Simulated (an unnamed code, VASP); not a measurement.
**TiSeS: VASP beside the unnamed code**

Wanted: the spread between two codes on one cell, functional and k mesh. Of the first pair: The structure shown is the start of the unnamed-code relaxation below; VASP solves that cell, so the two are compared at the walk's first step.

Main program and level: unnamed code; plane waves, with VASP 6.6.1 beside it; PBE.

## (1) Starting point

The cell holds 3 atoms: 1 Se, 1 Ti and 1 S. Cell: a = 3.551 Å, b = 3.551 Å, c = 29.611 Å, α = 90.0°, β = 90.0°, γ = 120.0°. As first built, before any earlier steps moved the atoms or strained the cell (in the runner's words): the S of the upper face replaced by Se in a single layer of TiS2. Vacuum lies along c. The height across the vacuum is the one that the program set for its solve, not the one typed.

## (2) the unnamed code: relaxation, PBE

The unnamed code runs on its default PAW (the set named soft_2) files.

The two programs are compared at the cell with which this relaxation starts, whose forces are those of its first step.

input.yaml reads:

```yaml
crystal:
  lattice:
    - [3.55073497, 0.0, 0.0]
    - [-1.77536749, 3.07502668, 0.0]
    - [0.0, 0.0, 18.80316428]
  atoms:
    - { symbol: Se, position: [0.66666667, 0.33333333, 0.57725939] }
    - { symbol: Ti, position: [0.0, 0.0, 0.50009571] }
    - { symbol: S, position: [0.33333333, 0.66666667, 0.42274061] }
  periodic: [true, true, false]
kpoints:
  mp_grid: { grid: [7, 7, 1] }
scf:
  occupations: { method: fermi_dirac, width: 0.05 }
hamiltonian:
  xc: pbe
  pseudopotentials: { kind: paw }
output:
  forces: true
  stress: true
relax:
  f_tol: 0.02
  max_steps: 50
  cell: {}
```

Command:

```console
dft run input.yaml --threads 4 --pin off --max-ram 8192MiB --backend cpu --events-out ev --progress --plain --runs-dir out
```

Numbers of over 12 decimals in the logs are rounded to 6 here.

The program printed:

```text
Warning: crystal.periodic: the lattice vector that does not repeat stood 0.000° off the slab's normal, 18.803 Å along it as the deck builds it. The run solves the slab on a vector along the normal, 29.611 Å long, with every atom where it was (on the deck's vector they left 15.90 Å outside them, and the widest stretch free of ions among them is 1.45 Å). A fractional position that the run reports is one of the run's ce [...]
crystal.periodic: the lattice vector that does not repeat stood 0.000° off the slab's normal, 18.803 Å along it as the deck builds it. The run solves the slab on a vector along the normal, 29.611 Å long, with every atom where it was (on the deck's vector they left 15.90 Å outside them, and the widest stretch free of ions among them is 1.45 Å). A fractional position that the run reports is one of the run's cell, which [...]
Engine: dft, x86_64-unknown-linux-gnu
Pseudopotentials: kind: paw
Pseudopotential: Se, paw, valence charge 16, recommended cutoff 420 eV (normal), Se.paw
Pseudopotential: Ti, paw, valence charge 12, recommended cutoff 420 eV (normal), Ti.paw
Pseudopotential: S, paw, valence charge 6, recommended cutoff 420 eV (normal), S.paw
Functional definition: PBE
  parameter kappa = 0.804
  parameter beta = 0.066725
  exchange = pbe_x(kappa = kappa, mu = beta*pi^2/3)
  correlation = pbe_c(beta = beta)
Crystal: 3 atoms, lattice volume = 323.310 Å³
Basis set: ecut = 420 eV, 6273 PW (Γ), exchange–correlation on 48×48×400 points (8 copies of the dense FFT grid, shifted against one another)
Bands: 21, of which v1, the nominal top of the filled ones, is band 17 counted from 1 (16 counted from 0)
Symmetry: 6 space group operations
Space group: P3m1 (ITA 156), of the structure as read, at distance tolerance 6.9e-5 Å
k-points: 8 of 49 (time reversal used)
Non-local potential: Se, projectors of the file, l = 0: 2, l = 1: 2, l = 2: 3, l = 3: 1
Non-local potential: Ti, projectors of the file, l = 0: 3, l = 1: 2, l = 2: 3, l = 3: 1
Non-local potential: S, projectors of the file, l = 0: 2, l = 1: 2, l = 2: 2
PAW form: soft (Blöchl's): semilocal exchange-correlation on the pseudo side does not see the compensation charge
PAW one-centre angular grid: Se, 590 points (default); XC on 64 Gauss nodes
PAW one-centre angular grid: Ti, 590 points (default); XC on 64 Gauss nodes
PAW one-centre angular grid: S, 110 points (default); XC on 64 Gauss nodes
Initial density: superposition of atomic densities (neutral atoms: chi_scale 0, normalization atom), corrected by the library's trained network
Initial wavefunctions: pseudopotential atomic-orbital guess
Functional: x = pbe(κ = 0.804, μ = 0.219515), c = pbe(β = 0.066725)
SCF iter   1: F=—  HF=-8874.300418 eV  |F-HF|=—  |Δ(HF+E_count)|=         —  Δρ=1.42e-3  dr2=4.26e-2  ethr=1.77e-3  ⟨swp⟩=11.5  Hψ=1134  notcnv=0
[...]
iter 1 solved again at ethr=9.34e-5 eV; its pass at ethr=3.10e-3 eV (dr2=3.18e-2 eV) is discarded
SCF iter   1: F=—  HF=-8874.465611 eV  |F-HF|=—  |Δ(HF+E_count)|=         —  Δρ=2.00e-3  dr2=3.33e-2  ethr=9.34e-5  ⟨swp⟩=2.0  Hψ=1224  notcnv=0
preconditioner: auto → LDOS  [insulator: Δε(μ)=0.567 eV  Ē_g=6.838 eV  σ=0.050 eV  W_gap=0.68  n_scr=16 (ndim 8)  ℏωp=8.5 eV  f_vac=0.773  D(μ)=1.13/eV (n_scr^D=6)  ε∞_Penn≈2.5  β→1.0]
SCF iter   2: F=—  HF=-8874.467984 eV  |F-HF|=—  |Δ(HF+E_count)|=   2.37e-3  Δρ=2.48e-3  dr2=6.79e-2  ethr=9.34e-5  ⟨swp⟩=2.6  Hψ=267  notcnv=0
SCF iter   3: F=—  HF=-8874.461317 eV  |F-HF|=—  |Δ(HF+E_count)|=   6.67e-3  Δρ=3.77e-4  dr2=6.47e-4  ethr=9.34e-5  ⟨swp⟩=2.9  Hψ=292  notcnv=0
SCF iter   4: F=—  HF=-8874.461150 eV  |F-HF|=—  |Δ(HF+E_count)|=   1.67e-4  Δρ=1.08e-4  dr2=6.07e-5  ethr=1.90e-6  ⟨swp⟩=3.5  Hψ=325  notcnv=0
SCF iter   5: F=—  HF=-8874.461171 eV  |F-HF|=—  |Δ(HF+E_count)|=   2.08e-5  Δρ=3.34e-5  dr2=7.19e-6  ethr=1.79e-7  ⟨swp⟩=3.0  Hψ=275  notcnv=0
SCF iter   6: F=—  HF=-8874.461173 eV  |F-HF|=—  |Δ(HF+E_count)|=   1.48e-6  Δρ=1.41e-5  dr2=8.44e-7  ethr=2.11e-8  ⟨swp⟩=3.1  Hψ=281  notcnv=0
SCF iter   7: F=-8874.461174 eV  HF=-8874.461174 eV  |F-HF|=4.63e-8  |Δ(HF+E_count)|=   9.28e-7  Δρ=3.12e-6  dr2=5.40e-8  ethr=8.82e-10  ⟨swp⟩=6.8  Hψ=720  notcnv=0
SCF 3 converged in 7 iterations: F = -8874.461174 eV  dr2 = 5.40e-8
relax step   3: F+E_penalty+E_count = -8874.46117357 eV  Δ(F+E_penalty+E_count) = -3.142e-3 eV  max|allowed force component| = 2.812e-1 eV/Å  Δτ_max = 0.0364 Å  P = +0.395 N/m  Ω = 308.895 Å³  energy of the carried Pulay correction = +1.775e-4 eV  fix = [c, alpha, beta]  reactions: c +0.000 N/m  (7 SCF iters, dr2 threshold 3.00e-7 eV, accepted)
[...]
relax step   4: F+E_penalty+E_count = -8874.46550496 eV  Δ(F+E_penalty+E_count) = -4.331e-3 eV  max|allowed force component| = 2.383e-2 eV/Å  Δτ_max = 0.0219 Å  P = -0.060 N/m  Ω = 308.781 Å³  energy of the carried Pulay correction = +1.790e-4 eV  fix = [c, alpha, beta]  reactions: c -0.000 N/m  (7 SCF iters, dr2 threshold 3.00e-7 eV, accepted)
[...]
relax step   5: F+E_penalty+E_count = -8874.46554859 eV  Δ(F+E_penalty+E_count) = -4.363e-5 eV  max|allowed force component| = 4.614e-3 eV/Å  Δτ_max = 0.0016 Å  P = -0.005 N/m  Ω = 308.591 Å³  energy of the carried Pulay correction = +1.814e-4 eV  fix = [c, alpha, beta]  reactions: c -0.000 N/m  (5 SCF iters, dr2 threshold 3.55e-8 eV, accepted)
[...]
relax step   6: F+E_penalty+E_count = -8874.46533705 eV  Δ(F+E_penalty+E_count) = +2.115e-4 eV  max|allowed force component| = 4.718e-3 eV/Å  Δτ_max = 0.0000 Å  P = -0.003 N/m  Ω = 308.591 Å³  fix = [c, alpha, beta]  reactions: c -0.000 N/m  stress off target by 2.60e-3 N/m on what of the cell is left free  SCF on the basis re-selected at this cell (its energy is not comparable with the rows above)  (6 SCF iters)
basis re-selected at this cell: Δ(F+E_penalty+E_count) = +2.115e-4 eV, ΔP = +0.002 N/m vs the last step (what re-selecting the basis moved, of the pressure what is left beyond the Pulay correction that the steps carried, after the strain that the cell walked since its last selection, with what the two solves' SCF thresholds leave and, on support functions, any second-order correction that the steps lacked; it is no m [...]
SCF converged after 6 iterations
Free energy (F): -8874.465337 eV
Harris-Foulkes:  -8874.465337 eV  (|F-HF|=4.47e-10)
Internal energy: -8874.456943 eV  (E = F + TS)
E sigma→0 (E₀):  -8874.461140 eV
Entropy (-TS):   -0.008394 eV (-2.798 meV/atom)
Fermi energy:    -5.441638 eV
--- Per-component energies (eV) ---
  E_band       = -1059.785520
  E_kinetic    = 496.639355
  E_local      = -63519.715574  (includes V_loc(G=0)·N_el)
  E_nonlocal   = -561.087855
  E_hartree    = 31393.698473
  E_xc         = -299.303863
  E_vxc        = -308.173042  (∫ρ·V_xc dr)
  E_paw        = -3557.953734  (= ΣΔE_a)
  E_vpaw       = 45.155056  (= ΣTr[D̂ρ^β])
  E_aug_tail   = -0.000484  (compensation charges beyond the density's cutoff)
  E_ewald      = 27173.266738
  E_smearing   = -0.008394  (= −TS)
  E_closure    = -0.000000  (closes the sum)
  Σ components = -8874.465337   (vs F -8874.465337, Δ=0.00e0)
--- Forces (eV/Å), atoms counted from 1 ---
  atom   1  Se    -0.00000000     0.00000000     0.00471866
  atom   2  Ti    -0.00000000    -0.00000000    -0.00326784
  atom   3  S     -0.00000000    -0.00000000    -0.00145018
  max |Σ_I F_I| component: 6.34e-7 eV/Å
--- 2D stress c σ (N/m, compression-positive) ---
       -0.002601       0.000000      -0.000000
        0.000000      -0.002601       0.000000
       -0.000000       0.000000      -0.000000
  P = ½ c Tr σ = -0.0026 N/m
--- Relaxed structure (5 steps of the walk, 5 accepted, 1 SCFs on fresh bases) ---
  F+E_penalty+E_count = -8874.46533705 eV   max|allowed force component| = 4.718e-3 eV/Å   (the final SCF, on the basis selected at the relaxed cell)
  cell:  # Å, volume = 308.5912 Å³
    - [3.468972, 2.820278013226099e-9, 0]
    - [-1.734486, 3.004218, 0]
    - [0, 0, 29.610884]
  atoms:
    - { symbol: Se, position: [0.666667, 0.333333, 0.369369] }
    - { symbol: Ti, position: [1.0150097543217703e-18, 0, 0.314276] }
    - { symbol: S, position: [0.333333, 0.666667, 0.268928] }
```

The job ended after 14 s (4 threads of Intel Xeon Platinum 8175M at 2.50GHz (Skylake/Cascade Lake), shared host; peak memory 0.6 GiB).

## (3) VASP: single point, PBE, start cell, pair 1

The same cell, functional, mesh and smearing now go to VASP, with its own data sets.

Lines of VASP's logs that name or quote its potential files are left out.

INCAR reads:

```
SYSTEM = TiSeS
PREC = Accurate
ENCUT = 400
EDIFF = 1E-06
NELM = 120
ISMEAR = -1
SIGMA = 0.05
LREAL = .FALSE.
ALGO = Normal
GGA = PE
NBANDS = 18
LASPH = .TRUE.
LORBIT = 11
LWAVE = .FALSE.
LCHARG = .FALSE.
ISIF = 2
LDIPOL = .TRUE.
IDIPOL = 3
DIPOL = 0.5 0.5 0.318
LVHAR = .TRUE.
GGA_COMPAT = .FALSE.
NELMDL = -8
```

POSCAR reads:

```
TiSeS
1.0
    3.5507350000      0.0000000000      0.0000000000
   -1.7753670000      3.0750270000      0.0000000000
    0.0000000000      0.0000000000     29.6108840000
Se Ti S
1 1 1
Direct
    0.6666664789      0.3333333333      0.3665646389
    0.9999998122      1.0000000000      0.3175650548
    0.3333331456      0.6666666666      0.2684438938
```

KPOINTS reads:

```
Automatic mesh
0
Gamma
7 7 1
0 0 0
```

The projector-augmented-wave data sets are Se, Ti_sv and S (PBE family, release 64).

Command:

```console
mpirun -np 1 vasp_std
```

The program printed:

```text
[banner, memory and clock lines left out]
running    1 mpi-ranks, on    1 nodes
 distrk:  each k-point on    1 cores,    1 groups
 distr:  one band on    1 cores,    1 groups

 POSCAR found type information on POSCAR SeTiS
 POSCAR found :  3 types and       3 ions
 LDA part: xc-table for (Slater+PW92), standard interpolation
 POSCAR, INCAR and KPOINTS ok, starting setup
 FFT: planning ... GRIDC
 FFT: planning ... GRID_SOFT
 FFT: planning ... GRID
 WAVECAR not read
 entering main loop
       N       E                     dE             d eps       ncg     rms          rms(c)
DAV:   1     0.156921438086E+03    0.15692E+03   -0.95073E+03   352   0.824E+02
DAV:   2     0.191524685831E+01   -0.15501E+03   -0.14970E+03   378   0.232E+02
DAV:   3    -0.216758321123E+02   -0.23591E+02   -0.23529E+02   518   0.807E+01
DAV:   4    -0.226430769663E+02   -0.96724E+00   -0.96563E+00   398   0.154E+01
DAV:   5    -0.227187550978E+02   -0.75678E-01   -0.75659E-01   464   0.342E+00
DAV:   6    -0.227193342859E+02   -0.57919E-03   -0.57914E-03   416   0.393E-01
DAV:   7    -0.227193526802E+02   -0.18394E-04   -0.18394E-04   456   0.598E-02
DAV:   8    -0.227193528507E+02   -0.17045E-06   -0.17010E-06   424   0.660E-03    0.130E+01
DAV:   9    -0.203177198009E+02    0.24016E+01   -0.33336E+01   378   0.455E+01    0.124E+01
DAV:  10    -0.195465896668E+02    0.77113E+00   -0.26704E+01   378   0.362E+01    0.609E+00
DAV:  11    -0.189770009291E+02    0.56959E+00   -0.42197E+00   326   0.168E+01    0.237E+00
DAV:  12    -0.189549250804E+02    0.22076E-01   -0.16379E-01   358   0.319E+00    0.147E+00
DAV:  13    -0.189288259213E+02    0.26099E-01   -0.11331E-01   390   0.238E+00    0.416E-01
DAV:  14    -0.189311485275E+02   -0.23226E-02   -0.12097E-02   334   0.872E-01    0.461E-01
[...]
DAV:  22    -0.189282639325E+02   -0.24002E-04   -0.53149E-06   354   0.117E-02    0.732E-03
DAV:  23    -0.189282945274E+02   -0.30595E-04   -0.98390E-07   274   0.595E-03    0.536E-03
DAV:  24    -0.189283192326E+02   -0.24705E-04   -0.44407E-06   314   0.127E-02    0.372E-03
DAV:  25    -0.189283290700E+02   -0.98374E-05   -0.58694E-07   262   0.453E-03    0.663E-04
DAV:  26    -0.189283336210E+02   -0.45510E-05   -0.12677E-07   232   0.158E-03    0.813E-04
DAV:  27    -0.189283367677E+02   -0.31468E-05   -0.73880E-08   224   0.108E-03    0.354E-04
DAV:  28    -0.189283391936E+02   -0.24259E-05   -0.84506E-08   230   0.129E-03    0.487E-04
DAV:  29    -0.189283399197E+02   -0.72611E-06   -0.28742E-08   190   0.115E-03
   1 F= -.18928340E+02 E0= -.18923547E+02  d E =-.958563E-02
```

(Continued in part 2 of 2.)

[Lines on the potential files, build, host, timing and source positions are cut from VASP's logs without a mark.]

[Logs are printed without paths, hosts, clocks, repeated set-up lines and the standing remarks that a program may print on its own settings, such as how far it seeks lower states.]

[Hosts, paths, dates, database ids (printed as entryN), source tags and the programs' standing remarks are cut or masked in the printed files.]

[VASP runs that did not converge can be left out without a line of their own.]
